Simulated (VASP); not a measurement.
# TaAgO3: the band gap up a ladder of functionals, part 2 of 5

Aim: the band gap of TaAgO3 at many levels of theory on one cell, with the cost of each. The start is a cell from a database of measured crystal structures.

VASP 6.6.1, plane waves and PAW; the level of theory is named at each step.

Still holding for the runs below: Spin-orbit coupling is off here; with elements this heavy it splits and shifts levels by tenths of an eV or more.

So far, least gap on mesh and path (eV): step 2 (bands, level LDA, k 3×3×3) 1.90.

### 3. Bands with PBEsol, k 3×3×3

This step: PBEsol; plane waves and PAW (Ta_pv, Ag, O) (VASP 6.6.1).

PBEsol restores the gradient expansion of exchange and is tuned for the cells of solids.

INCAR reads:

```
SYSTEM = TaAgO3
PREC = Accurate
ENCUT = 520
EDIFF = 1E-06
NELM = 100
ISMEAR = 0
SIGMA = 0.02
LREAL = .FALSE.
ALGO = Normal
GGA = PS
NBANDS = 64
LASPH = .TRUE.
LORBIT = 11
LWAVE = .FALSE.
LCHARG = .FALSE.
KPAR = 2
NCORE = 4
```

POSCAR reads:

```
TaAgO3
1.0
    2.7640500000      1.5958250116      4.5719666667
   -2.7640500000      1.5958250116      4.5719666667
    0.0000000000     -3.1916500231      4.5719666667
Ta Ag O
2 2 6
Direct
    0.0000000000      0.0000000000      0.0000000000
    0.5000000000      0.5000000000      0.5000000000
    0.2492000000      0.2492000000      0.2492000000
    0.7492000000      0.7492000000      0.7492000000
    0.8108000000      0.7009000000      0.2413000000
    0.2413000000      0.8108000000      0.7009000000
    0.7009000000      0.2413000000      0.8108000000
    0.7413000000      0.2009000000      0.3108000000
    0.2009000000      0.3108000000      0.7413000000
    0.3108000000      0.7413000000      0.2009000000
```

KPOINTS reads:

```
Automatic mesh
0
Gamma
3 3 3
0 0 0
```

KPOINTS_OPT reads:

```
Line mode
12
Line-mode
Reciprocal
  0.00000000   0.00000000   0.00000000 GAMMA
  0.50000000   0.00000000   0.00000000 L

  0.50000000   0.00000000   0.00000000 L
  0.50000000   0.24788857  -0.24788857 B1

  0.75211143   0.50000000   0.24788857 B
  0.50000000   0.50000000   0.50000000 Z

  0.50000000   0.50000000   0.50000000 Z
  0.00000000   0.00000000   0.00000000 GAMMA

  0.00000000   0.00000000   0.00000000 GAMMA
  0.37394429   0.00000000  -0.37394429 X

  0.62605571   0.37394429   0.00000000 Q
  0.50000000   0.50000000   0.00000000 F

  0.50000000   0.50000000   0.00000000 F
  0.62605571   0.62605571   0.24788857 P1

  0.62605571   0.62605571   0.24788857 P1
  0.50000000   0.50000000   0.50000000 Z

  0.50000000   0.00000000   0.00000000 L
  0.75211143   0.37394429   0.37394429 P
```

Potentials, in the order of the species: Ta_pv, Ag and O (PBE family, release 64).

Command:

```
$ mpirun -np 8 vasp_std
```

Output:

```text
[banner, memory and clock lines left out]
running    8 mpi-ranks, on    1 nodes
 distrk:  each k-point on    4 cores,    2 groups
 distr:  one band on    4 cores,    1 groups

 POSCAR found type information on POSCAR TaAgO
 POSCAR found :  3 types and      10 ions
 [... a notice as in an earlier step ...]

 LDA part: xc-table for (Slater+PW92), standard interpolation
 POSCAR, INCAR and KPOINTS ok, starting setup
 FFT: planning ... GRIDC
 FFT: planning ... GRID_SOFT
 FFT: planning ... GRID
 WAVECAR not read
 entering main loop
       N       E                     dE             d eps       ncg     rms          rms(c)
DAV:   1     0.688029288568E+03    0.68803E+03   -0.41393E+04   768   0.128E+03
DAV:   2    -0.435435265691E+02   -0.73157E+03   -0.68040E+03   856   0.366E+02
DAV:   3    -0.972632241762E+02   -0.53720E+02   -0.52904E+02   912   0.101E+02
DAV:   4    -0.978351593218E+02   -0.57194E+00   -0.57125E+00   848   0.111E+01
DAV:   5    -0.978396930008E+02   -0.45337E-02   -0.45335E-02   912   0.928E-01    0.490E+01
DAV:   6    -0.834627798982E+02    0.14377E+02   -0.32299E+01   824   0.362E+01    0.178E+01
DAV:   7    -0.830374301309E+02    0.42535E+00   -0.30141E+00   864   0.106E+01    0.141E+01
DAV:   8    -0.829821875296E+02    0.55243E-01   -0.15469E+00   872   0.600E+00    0.638E+00
DAV:   9    -0.828767370211E+02    0.10545E+00   -0.18425E-01   816   0.240E+00    0.719E-01
DAV:  10    -0.828715587702E+02    0.51783E-02   -0.33553E-02   872   0.826E-01    0.492E-01
DAV:  11    -0.828713074380E+02    0.25133E-03   -0.11732E-03   864   0.206E-01    0.146E-01
DAV:  12    -0.828712540235E+02    0.53414E-04   -0.12784E-04   848   0.635E-02    0.740E-02
DAV:  13    -0.828712387236E+02    0.15300E-04   -0.11482E-04   880   0.502E-02    0.126E-02
DAV:  14    -0.828712378852E+02    0.83842E-06   -0.38103E-06   816   0.108E-02
   1 F= -.82871238E+02 E0= -.82871238E+02  d E =-.153110E-39
 Start KPOINTS_OPT (optional k-point list driver)
k-point batch [1-6\108]
       N       E                     dE             ncg
DAV:   1     0.179972523161E+04   -0.14950E+03      768
DAV:   2    -0.241942008222E+04   -0.42191E+04      872
DAV:   3    -0.271675153851E+04   -0.29733E+03      888
DAV:   4    -0.272031639595E+04   -0.35649E+01      912
DAV:   5    -0.272035736683E+04   -0.40971E-01      872
DAV:   6    -0.272035827620E+04   -0.90937E-03      912
DAV:   7    -0.272035829760E+04   -0.21404E-04      832
DAV:   8    -0.272035829812E+04   -0.51533E-06      672
[...]
k-point batch [103-108\108]
       N       E                     dE             ncg
DAV:   1     0.187900571642E+04   -0.10244E+05      768
DAV:   2    -0.243570374360E+04   -0.43147E+04      864
DAV:   3    -0.274019651004E+04   -0.30449E+03      880
DAV:   4    -0.274379780229E+04   -0.36013E+01      896
DAV:   5    -0.274382766420E+04   -0.29862E-01      840
DAV:   6    -0.274382802414E+04   -0.35994E-03      880
DAV:   7    -0.274382803417E+04   -0.10034E-04      792
DAV:   8    -0.274382803455E+04   -0.37424E-06      688
```

It took 39 s on 8 MPI ranks of Intel Xeon 6975P-C (Granite Rapids), shared host; peak memory 1.5 GiB.

From OUTCAR (step 3):

```text
 Found      6 irreducible k-points:

   NELECT =      80.0000    total number of electrons

 E-fermi :   3.9748

 k-point     1 :       0.0000    0.0000    0.0000
  band No.  band energies     occupation
    ...
     36       3.0896      2.00000
     37       3.0896      2.00000
     38       3.3114      2.00000
     39       3.6947      2.00000
     40       3.6947      2.00000
     41       5.9060      0.00000
     42       6.0144      0.00000
     43       6.0144      0.00000
     44       6.0848      0.00000
     45       7.9603      0.00000
    ...

 k-point     2 :       0.3333    0.0000   -0.0000
  band No.  band energies     occupation
    ...
     36       3.3830      2.00000
     37       3.4129      2.00000
     38       3.4455      2.00000
     39       3.7270      2.00000
     40       3.7897      2.00000
     41       6.5745      0.00000
     42       7.0203      0.00000
     43       7.1534      0.00000
     44       7.9881      0.00000
     45       8.3513      0.00000
    ...

  Total        0.3849933      0.3849933      1.0042724     -0.0000000      0.0000000      0.0000000
  in kB        5.0977476      5.0977476     13.2977033     -0.0000000      0.0000000      0.0000000
  external PRESSURE =       7.8310662 kB  Pullay stress =       0.0000000 kB

 POSITION                                       TOTAL-FORCE (eV/Angst)
 -----------------------------------------------------------------------------------
      0.00000      0.00000      0.00000         0.000000      0.000000      0.352083
      0.00000      0.00000      6.85795         0.000000      0.000000      0.352083
      0.00000      0.00000      3.41800         0.000000     -0.000000     -0.020549
      0.00000      0.00000     10.27595         0.000000     -0.000000     -0.020549
      0.30377      1.64226      8.01466         0.212593     -0.748479     -0.110511
     -1.57413     -0.55806      8.01466         0.541905      0.558350     -0.110511
      1.27036     -1.08420      8.01466        -0.754498      0.190128     -0.110511
      1.49369      0.51162      5.72867         0.754498      0.190128     -0.110511
     -0.30377     -1.54939      5.72867        -0.212593     -0.748479     -0.110511
     -1.18992      1.03777      5.72867        -0.541905      0.558350     -0.110511
 -----------------------------------------------------------------------------------
    total drift:                               -0.000000      0.000000     -0.001554

  FREE ENERGIE OF THE ION-ELECTRON SYSTEM (eV)
  ---------------------------------------------------
  free  energy   TOTEN  =       -82.8712378852 eV

  energy  without entropy=      -82.8712378852  energy(sigma->0) =      -82.87123789

 total charge
# of ion       s       p       d       tot
------------------------------------------
    1        0.354   6.367   2.079   8.801
    2        0.354   6.367   2.079   8.801
    3        0.166   0.138   9.391   9.696
    4        0.166   0.138   9.391   9.696
    5        1.564   3.482   0.000   5.046
    6        1.564   3.482   0.000   5.046
    7        1.564   3.482   0.000   5.046
    8        1.564   3.482   0.000   5.046
    9        1.564   3.482   0.000   5.046
   10        1.564   3.482   0.000   5.046
--------------------------------------------------
tot         10.426  33.904  22.940  67.271

[... 9 parts as in an earlier step ...]

[... 5 further parts left out ...]
```

The PAW data sets were made with PBE, which is usual practice but a small mismatch for other functionals.

This step gave:

| Property | Result |
| --- | --- |
| SCF cycles | 14 |
| free energy (TOTEN) | -82.8712 eV |
| Fermi energy | 3.975 eV |
| pressure | 0.7831 GPa |
| least gap on mesh and path | 1.948 eV |
| least direct gap on mesh and path | 2.040 eV |

Electronic bands along the path, in eV, zero at the valence-band top; v1 is the highest filled band, c1 the lowest empty one:

```csv
point,v4,v3,v2,v1,c1,c2,c3,c4
Γ,-0.78,-0.56,-0.17,-0.17,2.04,2.15,2.15,2.22
0.45 of the way,-0.70,-0.34,-0.24,-0.10,2.40,2.64,2.73,3.27
L,-0.26,-0.26,-0.07,-0.07,3.48,3.48,4.09,4.09
0.45 of the way,-0.39,-0.39,-0.19,-0.19,3.48,3.48,3.97,3.97
B1,-0.38,-0.38,-0.21,-0.21,3.27,3.27,4.35,4.35
jump to B,-0.38,-0.38,-0.21,-0.21,3.27,3.27,4.35,4.35
0.45 of the way,-0.35,-0.35,-0.27,-0.27,3.42,3.42,4.24,4.24
Z,-0.23,-0.23,-0.23,-0.23,3.42,3.42,4.28,4.28
0.55 of the way,-0.77,-0.41,-0.12,-0.12,2.25,2.78,2.78,3.30
Γ,-0.78,-0.56,-0.17,-0.17,2.04,2.15,2.15,2.22
0.45 of the way,-0.63,-0.29,-0.24,-0.13,2.67,2.77,2.95,3.63
X,-0.48,-0.29,-0.20,-0.11,2.69,3.94,4.10,4.29
jump to Q,-0.48,-0.29,-0.20,-0.11,2.69,3.94,4.10,4.29
0.45 of the way,-0.33,-0.22,-0.14,-0.09,2.21,4.00,4.26,4.41
F,-0.21,-0.18,-0.12,-0.09,1.95,4.01,4.28,4.47
0.45 of the way,-0.27,-0.22,-0.16,-0.09,2.14,4.03,4.26,4.47
P1,-0.48,-0.24,-0.24,-0.09,2.69,3.98,4.12,4.51
0.55 of the way,-0.42,-0.36,-0.35,-0.17,3.34,3.65,4.04,4.17
Z,-0.23,-0.23,-0.23,-0.23,3.42,3.42,4.28,4.28
jump to L,-0.26,-0.26,-0.07,-0.07,3.48,3.48,4.09,4.09
0.45 of the way,-0.44,-0.43,-0.21,0.00,3.34,3.62,3.94,4.25
P,-0.48,-0.24,-0.24,-0.09,2.69,3.98,4.12,4.51
```

Of the projections kept (Ta, Ag, O), the largest for each band there; the rest of the weight can lie on other orbitals:

```csv
point,v4,v3,v2,v1,c1,c2,c3,c4
Γ,Ag 0.54,O 0.54,O 0.70,O 0.70,Ta 0.59,Ta 0.92,Ta 0.92,Ta 0.52
L,Ag 0.58,Ag 0.58,Ag 0.60,Ag 0.60,Ta 0.75,Ta 0.75,Ta 0.78,Ta 0.78
B1,Ag 0.69,Ag 0.69,Ag 0.60,Ag 0.60,Ta 0.79,Ta 0.79,Ta 0.70,Ta 0.70
B,Ag 0.69,Ag 0.69,Ag 0.60,Ag 0.60,Ta 0.79,Ta 0.79,Ta 0.70,Ta 0.70
Z,Ag 0.57,Ag 0.57,Ag 0.57,Ag 0.57,Ta 0.75,Ta 0.75,Ta 0.78,Ta 0.78
Γ,Ag 0.54,O 0.54,O 0.70,O 0.70,Ta 0.59,Ta 0.92,Ta 0.92,Ta 0.52
```

Force by atom:

```csv
atom,x (eV/Å),y (eV/Å),z (eV/Å),size
Ta1,0.000,0.000,0.352,0.352
Ta2,0.000,0.000,0.352,0.352
Ag3,0.000,0.000,-0.021,0.021
Ag4,0.000,0.000,-0.021,0.021
O5,0.213,-0.748,-0.111,0.786
O6,0.542,0.558,-0.111,0.786
O7,-0.754,0.190,-0.111,0.786
O8,0.754,0.190,-0.111,0.786
O9,-0.213,-0.748,-0.111,0.786
O10,-0.542,0.558,-0.111,0.786
```

The gap is 1.95 eV, indirect. Against LDA that is +0.05 eV; the cost is about the same.

### 4. Bands with r2SCAN, k 3×3×3

This step: r2SCAN; plane waves and PAW (Ta_pv, Ag, O) (VASP 6.6.1).

r2SCAN adds the kinetic-energy density, costs more than a GGA and is run with LASPH.

Edit INCAR of step 3 so:

```diff
@@ -9,5 +9,5 @@
 ALGO = Normal
-GGA = PS
+METAGGA = R2SCAN
+LASPH = .TRUE.
 NBANDS = 64
-LASPH = .TRUE.
 LORBIT = 11
```

POSCAR is that of step 3.

KPOINTS is that of step 3.

KPOINTS_OPT is that of step 3.

Command:

```
$ mpirun -np 8 vasp_std
```

Output:

```text
[banner, memory and clock lines left out]
running    8 mpi-ranks, on    1 nodes
[...]
[... a notice as in an earlier step ...]

 LDA part: xc-table for (None), standard interpolation
 POSCAR, INCAR and KPOINTS ok, starting setup
[...]
entering main loop
       N       E                     dE             d eps       ncg     rms          rms(c)
DAV:   1     0.571480137080E+03    0.57148E+03   -0.42369E+04   768   0.131E+03
DAV:   2    -0.181892474598E+03   -0.75337E+03   -0.70058E+03   856   0.375E+02
DAV:   3    -0.237600626848E+03   -0.55708E+02   -0.54892E+02   904   0.104E+02
DAV:   4    -0.238211510913E+03   -0.61088E+00   -0.61002E+00   864   0.115E+01
[...]
DAV:  13    -0.197881137818E+03    0.17318E-04   -0.87925E-05   848   0.871E-02    0.180E-02
DAV:  14    -0.197881137219E+03    0.59976E-06   -0.32270E-05   856   0.274E-02    0.466E-03
DAV:  15    -0.197881136817E+03    0.40120E-06   -0.95248E-07   496   0.693E-03
   1 F= -.19788114E+03 E0= -.19788114E+03  d E =-.125073E-36
 Start KPOINTS_OPT (optional k-point list driver)
k-point batch [1-6\108]
       N       E                     dE             ncg
DAV:   1     0.170476631078E+04   -0.24446E+03      768
DAV:   2    -0.267877684705E+04   -0.43835E+04      856
DAV:   3    -0.298570219239E+04   -0.30693E+03      872
DAV:   4    -0.298925017557E+04   -0.35480E+01      960
DAV:   5    -0.298928187555E+04   -0.31700E-01      808
DAV:   6    -0.298928246787E+04   -0.59232E-03      904
DAV:   7    -0.298928248826E+04   -0.20395E-04      848
DAV:   8    -0.298928248910E+04   -0.83855E-06      712
[...]
k-point batch [103-108\108]
       N       E                     dE             ncg
DAV:   1     0.178310814878E+04   -0.10340E+05      768
DAV:   2    -0.269609375106E+04   -0.44792E+04      864
DAV:   3    -0.300836045107E+04   -0.31227E+03      896
DAV:   4    -0.301184356781E+04   -0.34831E+01      880
DAV:   5    -0.301186835436E+04   -0.24787E-01      896
DAV:   6    -0.301186886888E+04   -0.51452E-03      880
DAV:   7    -0.301186888610E+04   -0.17216E-04      896
DAV:   8    -0.301186888677E+04   -0.66804E-06      680
```

The job ended after 2.2 min (8 MPI ranks; peak memory 1.5 GiB).

Parts of OUTCAR (step 4):

```text
  Total        1.9457971      1.9457971      2.0177909     -0.0000000      0.0000000     -0.0000000
  in kB       25.7645561     25.7645561     26.7178350     -0.0000000      0.0000000     -0.0000000
  external PRESSURE =      26.0823158 kB  Pullay stress =       0.0000000 kB

 POSITION                                       TOTAL-FORCE (eV/Angst)
 -----------------------------------------------------------------------------------
      0.00000      0.00000      0.00000         0.000000      0.000000      0.284399
      0.00000      0.00000      6.85795         0.000000      0.000000      0.284399
      0.00000      0.00000      3.41800         0.000000     -0.000000     -0.005048
      0.00000      0.00000     10.27595         0.000000     -0.000000     -0.005048
      0.30377      1.64226      8.01466         0.120929     -0.778663     -0.093117
     -1.57413     -0.55806      8.01466         0.613878      0.494060     -0.093117
      1.27036     -1.08420      8.01466        -0.734807      0.284604     -0.093117
      1.49369      0.51162      5.72867         0.734807      0.284604     -0.093117
     -0.30377     -1.54939      5.72867        -0.120929     -0.778663     -0.093117
     -1.18992      1.03777      5.72867        -0.613878      0.494060     -0.093117
 -----------------------------------------------------------------------------------
    total drift:                               -0.000000      0.000000     -0.002534

  FREE ENERGIE OF THE ION-ELECTRON SYSTEM (eV)
  ---------------------------------------------------
  free  energy   TOTEN  =      -197.8811368174 eV

  energy  without entropy=     -197.8811368174  energy(sigma->0) =     -197.88113682

[... 2 parts as in an earlier step ...]

[... 1 further part left out ...]
[key lines of the parts left out:]
E-fermi :   3.7922
```

At this level the cell is under a pressure of 2.6 GPa, so at these settings it is away from equilibrium.

Electronic bands along the path, in eV, zero at the valence-band top; v1 is the highest filled band, c1 the lowest empty one:

```csv
point,v4,v3,v2,v1,c1,c2,c3,c4
Γ,-0.78,-0.53,-0.20,-0.20,2.50,2.54,2.54,2.83
0.45 of the way,-0.70,-0.35,-0.24,-0.12,2.89,3.05,3.12,3.83
L,-0.27,-0.27,-0.06,-0.06,3.99,3.99,4.50,4.50
0.45 of the way,-0.38,-0.38,-0.18,-0.18,3.89,3.89,4.43,4.43
B1,-0.37,-0.37,-0.20,-0.20,3.66,3.66,4.76,4.76
jump to B,-0.37,-0.37,-0.20,-0.20,3.66,3.66,4.76,4.76
0.45 of the way,-0.35,-0.35,-0.28,-0.28,3.83,3.83,4.67,4.67
Z,-0.24,-0.24,-0.24,-0.24,3.94,3.94,4.67,4.67
0.55 of the way,-0.78,-0.41,-0.15,-0.15,2.76,3.17,3.17,3.86
Γ,-0.78,-0.53,-0.20,-0.20,2.50,2.54,2.54,2.83
0.45 of the way,-0.62,-0.31,-0.23,-0.14,3.10,3.17,3.43,4.19
X,-0.46,-0.29,-0.20,-0.11,3.10,4.34,4.50,4.73
jump to Q,-0.46,-0.29,-0.20,-0.11,3.10,4.34,4.50,4.73
0.45 of the way,-0.33,-0.22,-0.14,-0.09,2.62,4.41,4.65,4.82
F,-0.23,-0.18,-0.12,-0.08,2.37,4.42,4.68,4.86
0.45 of the way,-0.25,-0.23,-0.16,-0.08,2.55,4.43,4.66,4.87
P1,-0.45,-0.25,-0.24,-0.09,3.10,4.37,4.52,4.92
0.55 of the way,-0.42,-0.37,-0.34,-0.18,3.78,4.10,4.44,4.64
Z,-0.24,-0.24,-0.24,-0.24,3.94,3.94,4.67,4.67
jump to L,-0.27,-0.27,-0.06,-0.06,3.99,3.99,4.50,4.50
0.45 of the way,-0.43,-0.42,-0.20,0.00,3.77,4.08,4.35,4.70
P,-0.45,-0.25,-0.24,-0.09,3.10,4.37,4.52,4.92
```

Of the projections kept (Ta, Ag, O), the largest for each band there; the rest of the weight can lie on other orbitals:

```csv
point,v4,v3,v2,v1,c1,c2,c3,c4
Γ,Ag 0.61,O 0.52,O 0.66,O 0.66,Ta 0.89,Ta 0.93,Ta 0.93,Ag 0.60
L,Ag 0.61,Ag 0.61,Ag 0.63,Ag 0.63,Ta 0.78,Ta 0.78,Ta 0.80,Ta 0.80
B1,Ag 0.70,Ag 0.70,Ag 0.63,Ag 0.63,Ta 0.81,Ta 0.81,Ta 0.73,Ta 0.73
B,Ag 0.70,Ag 0.70,Ag 0.63,Ag 0.63,Ta 0.81,Ta 0.81,Ta 0.73,Ta 0.73
Z,Ag 0.59,Ag 0.59,Ag 0.59,Ag 0.59,Ta 0.78,Ta 0.78,Ta 0.80,Ta 0.80
Γ,Ag 0.61,O 0.52,O 0.66,O 0.66,Ta 0.89,Ta 0.93,Ta 0.93,Ag 0.60
```

The gap is 2.37 eV, indirect. Against LDA that is +0.47 eV; this run took 3.3 times the core time.

(Continued in part 3 of 5.)

[Lines on the potential files, build, host, timing and source positions are cut from VASP's logs without a mark.]

[Logs are printed without paths, hosts, clocks, repeated set-up lines and the standing remarks that a program may print on its own settings, such as how far it seeks lower states.]

[Hosts, paths, dates, database ids (printed as entryN), source tags and the programs' standing remarks are cut or masked in the printed files.]

[A measured line is paired with the nearest computed mode of its activity, which favours agreement.]

[In band tables of VASP the shares of atoms and orbitals are scaled to a sum of 1 inside the atoms' spheres.]
